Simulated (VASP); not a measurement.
# TePd3 (Cmmm) in VASP: a series of runs, part 2 of 2

VASP 6.6.1. The steps go on from the part before.

### 4 Single point, PBEsol (16.55 Å³/atom)

This run uses another cell than the first one, of 16.55 Å³/atom.

Input file INCAR:

```
  ALGO = Fast
  EDIFF = 1E-6
  ENCUT = 520
  GGA = PS
  ISIF = 2
  ISMEAR = -1
  LASPH = T
  LCHARG = F
  LREAL = F
  LWAVE = F
  NBANDS = 26
  NELM = 80
  PREC = Accurate
  SIGMA = 0.05
```

Input file KPOINTS:

```
k-points
0
Gamma
  8 8 5
```

Input file POSCAR:

```
TePd3
1.0
    2.4296311808     -2.4415454347      0.0000000000
    2.4296311808      2.4415454347      0.0000000000
    0.0000000000      0.0000000000      5.5790696656
Te Pd
1 3
Direct
    0.0000000000      0.0000000000      0.0000000000
    0.5000000000      0.5000000000      0.2519100000
    0.0000000000      0.0000000000      0.5000000000
    0.5000000000      0.5000000000      0.7480900000
```

Potentials or basis: VASP PAW PBE potentials, release 64 (Te, Pd).

Command:

```sh
cat potpaw_PBE.64/Te/POTCAR potpaw_PBE.64/Pd/POTCAR > POTCAR
mpirun -np 1 vasp_std > vasp.out
```

OUTCAR:

```text
EDIFF = 1E-6
   ENCUT = 520
   GGA = PS
   ISIF = 2
   ISMEAR = -1
   LASPH = T
   LREAL = F
   NELM = 80
   PREC = Accurate

 ion  position               nearest neighbor table
   1  0.000  0.000  0.000-   3 2.79   3 2.79   4 2.81   2 2.81   2 2.81   4 2.81   2 2.82   4 2.82
                             2 2.82   4 2.82
   2  0.500  0.500  0.252-   4 2.77   3 2.80   3 2.80   3 2.81   3 2.81   1 2.81   1 2.81   4 2.81
                             1 2.82   1 2.82
   3  0.000  0.000  0.500-   1 2.79   1 2.79   4 2.80   2 2.80   2 2.80   4 2.80   2 2.81   4 2.81
                             2 2.81   4 2.81
   4  0.500  0.500  0.748-   2 2.77   3 2.80   3 2.80   3 2.81   3 2.81   1 2.81   1 2.81   2 2.81
                             1 2.82   1 2.82

  LATTYP: Found a base centered orthorhombic cell.
 ALAT       =     4.8592623616
 B/A-ratio  =     1.0049037294
 C/A-ratio  =     1.1481309817

  Lattice vectors:

 A1 = (   2.4296311808,  -2.4415454347,   0.0000000000)
 A2 = (   2.4296311808,   2.4415454347,   0.0000000000)
 A3 = (   0.0000000000,   0.0000000000,   5.5790696656)

Analysis of symmetry for initial positions (statically):
=====================================================================
 Subroutine PRICEL returns:
 Original cell was already a primitive cell.

 Routine SETGRP: Setting up the symmetry group for a
 base centered orthorhombic supercell.

 Subroutine GETGRP returns: Found  8 space group operations
 (whereof  8 operations were pure point group operations)
 out of a pool of  8 trial point group operations.

The static configuration has the point symmetry D_2h.

Analysis of symmetry for dynamics (positions and initial velocities):
=====================================================================
 Subroutine PRICEL returns:
 Original cell was already a primitive cell.

 Routine SETGRP: Setting up the symmetry group for a
 base centered orthorhombic supercell.

 Subroutine GETGRP returns: Found  8 space group operations
 (whereof  8 operations were pure point group operations)
 out of a pool of  8 trial point group operations.

The dynamic configuration has the point symmetry D_2h.

 Subroutine INISYM returns: Found  8 space group operations
 (whereof  8 operations are pure point group operations),
 and found     1 'primitive' translations

----------------------------------------------------------------------------------------

                                     Primitive cell

  volume of cell :      66.1907

  direct lattice vectors                    reciprocal lattice vectors
     2.429631181 -2.441545435  0.000000000     0.205792552 -0.204788325  0.000000000
     2.429631181  2.441545435  0.000000000     0.205792552  0.204788325  0.000000000
     0.000000000  0.000000000  5.579069666     0.000000000  0.000000000  0.179241354

  length of vectors
     3.444452320  3.444452320  5.579069666     0.290325390  0.290325390  0.179241354

  position of ions in fractional coordinates (direct lattice)
     0.000000000  0.000000000  0.000000000
     0.500000000  0.500000000  0.251910000
     0.000000000  0.000000000  0.500000000
     0.500000000  0.500000000  0.748090000

  ion indices of the primitive-cell ions
   primitive index   ion index
                 1           1
                 2           2
                 3           3
                 4           4

----------------------------------------------------------------------------------------

 KPOINTS: k-points

Automatic generation of k-mesh.
 Grid dimensions read from file:
 generate k-points for:    8    8    5

 Generating k-lattice:

  Cartesian coordinates                     Fractional coordinates (reciprocal lattice)
     0.025724069 -0.025598541  0.000000000     0.125000000  0.000000000  0.000000000
     0.025724069  0.025598541  0.000000000     0.000000000  0.125000000  0.000000000
     0.000000000  0.000000000  0.035848271     0.000000000  0.000000000  0.200000000

  Length of vectors
     0.036290674  0.036290674  0.035848271

  Shift w.r.t. Gamma in fractional coordinates (k-lattice)
     0.000000000  0.000000000  0.000000000

 Subroutine IBZKPT returns following result:
 ===========================================

 Found     63 irreducible k-points:

 Following reciprocal coordinates:
            Coordinates               Weight
  0.000000  0.000000  0.000000      1.000000
  0.125000  0.000000  0.000000      4.000000
  0.250000  0.000000  0.000000      4.000000
  0.375000 -0.000000  0.000000      4.000000
  0.500000  0.000000  0.000000      2.000000
  0.125000  0.125000  0.000000      2.000000
[... 16 lines left out ...]
  0.125000  0.000000  0.200000      8.000000
  0.250000  0.000000  0.200000      8.000000
 [... further k-points ...]
   k-points           NKPTS =     63   k-points in BZ     NKDIM =     63   number of bands    NBANDS=     26
   number of dos      NEDOS =    301   number of ions     NIONS =      4
   total plane-waves  NPLWV =  32928
   dimension x,y,z NGX =    28 NGY =   28 NGZ =   42
   dimension x,y,z NGXF=    56 NGYF=   56 NGZF=   84
   ions per type =               1   3
   NGX,Y,Z   is equivalent  to a cutoff of  13.51, 13.51, 12.52 a.u.
   NGXF,Y,Z  is equivalent  to a cutoff of  27.03, 27.03, 25.03 a.u.
 SYSTEM =  unknown system
   PREC   = accura    normal or accurate (medium, high low for compatibility)
   ISTART =      0    job   : 0-new  1-cont  2-samecut
   ICHARG =      2    charge: 1-file 2-atom 10-const
   ISPIN  =      1    spin polarized calculation?
   LNONCOLLINEAR =      F non collinear calculations
   LSORBIT =      F    spin-orbit coupling
   LASPH  =      T    aspherical Exc in radial PAW
   ENCUT  =  520.0 eV  38.22 Ry    6.18 a.u.   6.40  6.40 10.37*2*pi/ulx,y,z
   NELM   =     80;   NELMIN=  2; NELMDL= -5     # of ELM steps
   EDIFF  = 0.1E-05   stopping-criterion for ELM
   LREAL  =      F    real-space projection
   EDIFFG = 0.1E-04   stopping-criterion for IOM
   NSW    =      0    number of steps for IOM
   IBRION =     -1    ionic relax: 0-MD 1-quasi-New 2-CG
   NFREE  =      0    steps in history (QN), initial steepest desc. (CG)
   ISIF   =      2    stress and relaxation
   ISYM   =      2    0-nonsym 1-usesym 2-fastsym
   POTIM  = 0.5000    time-step for ionic-motion
   TEBEG  =    0.0;   TEEND  =   0.0 temperature during run
   PSTRESS=    0.0 pullay stress
   NELECT =      36.0000    total number of electrons
   NUPDOWN=      -1.0000    fix difference up-down
   EMIN   =  10.00;   EMAX   =-10.00  energy-range for DOS
   EFERMI =   0.00;   METHOD = LEGACY
   ISMEAR =    -1;   SIGMA  =   0.05  broadening in eV -4-tet -1-fermi 0-gaus
   EFERMI_NEDOS =   21; number of points for ismear=-14 and -15
   IALGO  =     68    algorithm
   IMIX   =      4    mixing-type and parameters
     AMIX     =   0.40;   BMIX     =  1.00
     AMIX_MAG =   1.60;   BMIX_MAG =  1.00
  volume/ion in A,a.u.               =      16.55       111.67
  Fermi-wavevector in a.u.,A,eV,Ry     =   1.336319  2.525276 24.296569  1.785747
  Thomas-Fermi vector in A             =   2.464954
   LORBIT       =      0    0 simple, 1 ext, 2 COOP (PROOUT), +10 PAW based schemes
   GGA     = PS    functional components
   LHFCALC =     F    Hartree Fock is set to
   AEXX    =    0.0000 exact exchange contribution
   IVDW    =     0    specifies the selected vdW correction
   LEPSILON=     F    determine dielectric tensor
   LRPA    =     F    only Hartree local field effects (RPA)
 non-spin polarized calculation
 RMM-DIIS sequential band-by-band and
  energy-cutoff  :      520.00
  volume of cell :       66.19
 maximum number of plane-waves:      1804
 NGX is ok and might be reduce to    28
   NGX = 13   NGY = 13   NGZ = 21

 number of electron      36.0000002 magnetization

 Free energy of the ion-electron system (eV)
  ---------------------------------------------------
  ext. energy  EPLUGINS =         0.00000000
  ---------------------------------------------------
  free energy    TOTEN  =       -22.16686304 eV

  energy without entropy =      -22.15007419  energy(sigma->0) =      -22.15846861

 E-fermi :  10.5693     XC(G=0): -12.6861

 val. band max:       10.5485808160   @ k =   0.2500   0.0000   0.0000
 cond. band min:      10.5799579329   @ k =   0.5000   0.0000   0.0000
 fundamental gap:      0.0313771169
 Fermi energy:        10.5692876948

 k-point     1 :       0.0000    0.0000    0.0000
  band No.  band energies     occupation
      1      -3.4654      2.00000
      2       4.1053      2.00000
      3       5.5665      2.00000
      4       5.8482      2.00000
      5       6.4132      2.00000
      6       6.4312      2.00000
[... 685 lines left out ...]
     25      19.4176      0.00000
     26      20.2912      0.00000

 [... further k-points ...]
[... 5 lines left out ...]
  --------------------------------------------------------------------------------------
  -------------------------------------------------------------------------------------
  Total        0.3385170      0.0684070     -0.3057906      0.0000000      0.0000000      0.0000000
  in kB        8.1939651      1.6558241     -7.4018080      0.0000000      0.0000000      0.0000000
  external PRESSURE =       0.8159937 kB  Pullay stress =       0.0000000 kB

 VOLUME and BASIS-vectors are now :
 -----------------------------------------------------------------------------
  energy-cutoff  :      520.00
  volume of cell :       66.19
      direct lattice vectors                 reciprocal lattice vectors
     2.429631181 -2.441545435  0.000000000     0.205792552 -0.204788325  0.000000000
     2.429631181  2.441545435  0.000000000     0.205792552  0.204788325  0.000000000
     0.000000000  0.000000000  5.579069666     0.000000000  0.000000000  0.179241354

 POSITION                                       TOTAL-FORCE (eV/Angst)
 -----------------------------------------------------------------------------------
      0.00000      0.00000      0.00000         0.000000      0.000000      0.000000
      2.42963      0.00000      1.40542        -0.000000      0.000000      0.097204
      0.00000      0.00000      2.78953         0.000000      0.000000      0.000000
      2.42963      0.00000      4.17365        -0.000000      0.000000     -0.097204
 -----------------------------------------------------------------------------------
    total drift:                                0.000000      0.000000      0.000000

  FREE ENERGIE OF THE ION-ELECTRON SYSTEM (eV)
  ---------------------------------------------------
  free  energy   TOTEN  =       -22.1668630377 eV

  energy  without entropy=      -22.1500741888  energy(sigma->0) =      -22.15846861
```

OSZICAR:

```text
N       E                     dE             d eps       ncg     rms          rms(c)
DAV:   1     0.210282064715E+03    0.21028E+03   -0.17418E+04  3276   0.130E+03
DAV:   2    -0.164215373006E+02   -0.22670E+03   -0.21506E+03  3456   0.290E+02
DAV:   3    -0.228695963753E+02   -0.64481E+01   -0.63510E+01  3838   0.498E+01
DAV:   4    -0.229255425817E+02   -0.55946E-01   -0.55877E-01  3598   0.472E+00
DAV:   5    -0.229263116061E+02   -0.76902E-03   -0.76901E-03  3570   0.600E-01    0.174E+01
RMM:   6    -0.223109039319E+02    0.61541E+00   -0.14790E+00  3291   0.746E+00    0.101E+01
RMM:   7    -0.224036093121E+02   -0.92705E-01   -0.98219E-01  3299   0.567E+00    0.649E+00
RMM:   8    -0.221752548586E+02    0.22835E+00   -0.42045E-01  3340   0.397E+00    0.216E+00
RMM:   9    -0.221680968738E+02    0.71580E-02   -0.22944E-02  3411   0.754E-01    0.550E-01
RMM:  10    -0.221670035013E+02    0.10934E-02   -0.68053E-03  3538   0.545E-01    0.260E-01
RMM:  11    -0.221669230021E+02    0.80499E-04   -0.11237E-03  3517   0.212E-01    0.830E-02
RMM:  12    -0.221668640111E+02    0.58991E-04   -0.22994E-04  3650   0.916E-02    0.191E-02
RMM:  13    -0.221668631268E+02    0.88434E-06   -0.41838E-05  3634   0.335E-02    0.109E-02
RMM:  14    -0.221668630377E+02    0.89067E-07   -0.75646E-06  3382   0.157E-02
   1 F= -.22166863E+02 E0= -.22158469E+02  d E =-.167888E-01
```

It took 2.9 min on 1 thread of Intel Xeon 8259CL, shared host; peak memory 0.24 GiB.

Results:

- Free energy: -22.1669 eV
- Pressure: 0.1 GPa
- Largest force: 0.097 eV/Å
- Band gap on the k mesh: zero (bands 18 and 19 overlap by 2.18 eV)

Forces in eV/Å, atoms in the order of the input:
```
Te   0.000  0.000  0.000
Pd   0.000  0.000  0.097
Pd   0.000  0.000  0.000
Pd   0.000  0.000 -0.097
```

Caveat: the PAW data sets were made with another functional, which shifts forces and pressure a little; spin-orbit coupling is left out, which moves the levels of the heavy elements.

### 5 Single point, PBEsol (16.90 Å³/atom)

This run uses another cell than the first one, of 16.90 Å³/atom.

Input file INCAR:

```
SYSTEM = TePd3
PREC = Accurate
ENCUT = 520
EDIFF = 1E-7
ISMEAR = -1
SIGMA = 0.05
LREAL = .False.
LASPH = .True.
NELM = 60
ALGO = Normal
ISIF = 2
LWAVE = .False.
LCHARG = .False.
GGA = PS
NBANDS = 26
```

Input file KPOINTS:

```
regular mesh
0
Gamma
  8 8 5
  0 0 0
```

Input file POSCAR:

```
TePd3
1.0
    2.4467418232     -2.4587399832      0.0000000000
    2.4467418232      2.4587399832      0.0000000000
    0.0000000000      0.0000000000      5.6183601831
Te Pd
1 3
Direct
    0.0000000000      0.0000000000      0.0000000000
    0.5000000000      0.5000000000      0.2519100000
    0.0000000000      0.0000000000      0.5000000000
    0.5000000000      0.5000000000      0.7480900000
```

Command:

```sh
cat potpaw_PBE.64/Te/POTCAR potpaw_PBE.64/Pd/POTCAR > POTCAR
mpirun -np 1 vasp_std > vasp.out
```

It took 2.9 min on 1 thread of Intel Xeon 8259CL, shared host; peak memory 0.24 GiB.

It converged, with:

```yaml
Free_energy: -22.1541 eV
Pressure: -3.1 GPa
Largest_force: 0.084 eV/Å
Band_gap_on_the_k_mesh: zero (bands 18 and 19 overlap by 2.09 eV)
```

Forces on the atoms (eV/Å):
```
Te   0.000  0.000  0.000
Pd   0.000  0.000  0.084
Pd   0.000  0.000  0.000
Pd   0.000  0.000 -0.084
```

Stress tensor (GPa, compression positive):
```
-2.28  0.00  0.00
 0.00 -2.85  0.00
 0.00  0.00 -4.13
```

Levels at points of the mesh, in eV from the Fermi level:
```tsv
k point	band 16	band 17	band 18	band 19	band 20	band 21
(0.00, 0.00, 0.00)	-1.29	-0.61	0.11	0.12	0.12	4.37
(0.50, 0.00, 0.00)	-1.18	-0.57	-0.53	0.05	2.21	2.23
(0.50, 0.50, 0.00)	-1.55	-1.03	-0.96	0.93	1.24	5.15
```

Caveat: the cell stands under tension; the PAW data sets were made with another functional, which shifts forces and pressure a little; spin-orbit coupling is left out, which moves the levels of the heavy elements.

### 6 Summary

| level | potentials or basis | cell | gap on the mesh (eV) | pressure (GPa) | largest force (eV/Å) |
| --- | --- | --- | --- | --- | --- |
| PBEsol | VASP PAW PBE potentials, release 64 (Te, Pd) | a = 3.516, b = 3.516, c = 5.695 Å, angles 90.0, 90.0, 90.3°, 4 atoms | none | -8.3 | 0.06 |
| LDA | VASP PAW LDA potentials, release 64 (Te, Pd) | a = 3.516, b = 3.516, c = 5.695 Å, angles 90.0, 90.0, 90.3°, 4 atoms | none | -11.9 | 0.10 |
| PBEsol | VASP PAW PBE potentials, release 64 (Te, Pd) | a = 3.444, b = 3.444, c = 5.579 Å, angles 90.0, 90.0, 90.3°, 4 atoms | none | 0.1 | 0.10 |
| PBEsol | VASP PAW PBE potentials, release 64 (Te, Pd) | a = 3.469, b = 3.469, c = 5.618 Å, angles 90.0, 90.0, 90.3°, 4 atoms | none | -3.1 | 0.08 |

Alike in all rows: task single point; no spin polarisation; k mesh 8 × 8 × 5; cutoff (eV) 520; smearing fermi-dirac 0.05 eV.

Caveats: spin-orbit coupling is left out, which moves the levels of the heavy elements; the cell stands under tension (at least some runs); the PAW data sets were made with another functional, which shifts forces and pressure a little (at least some runs).

Total energies depend on the potentials used, so only differences within one code and one set of settings carry meaning.

The gap in the log of VASP goes by the Fermi energy; the results here count the filled bands.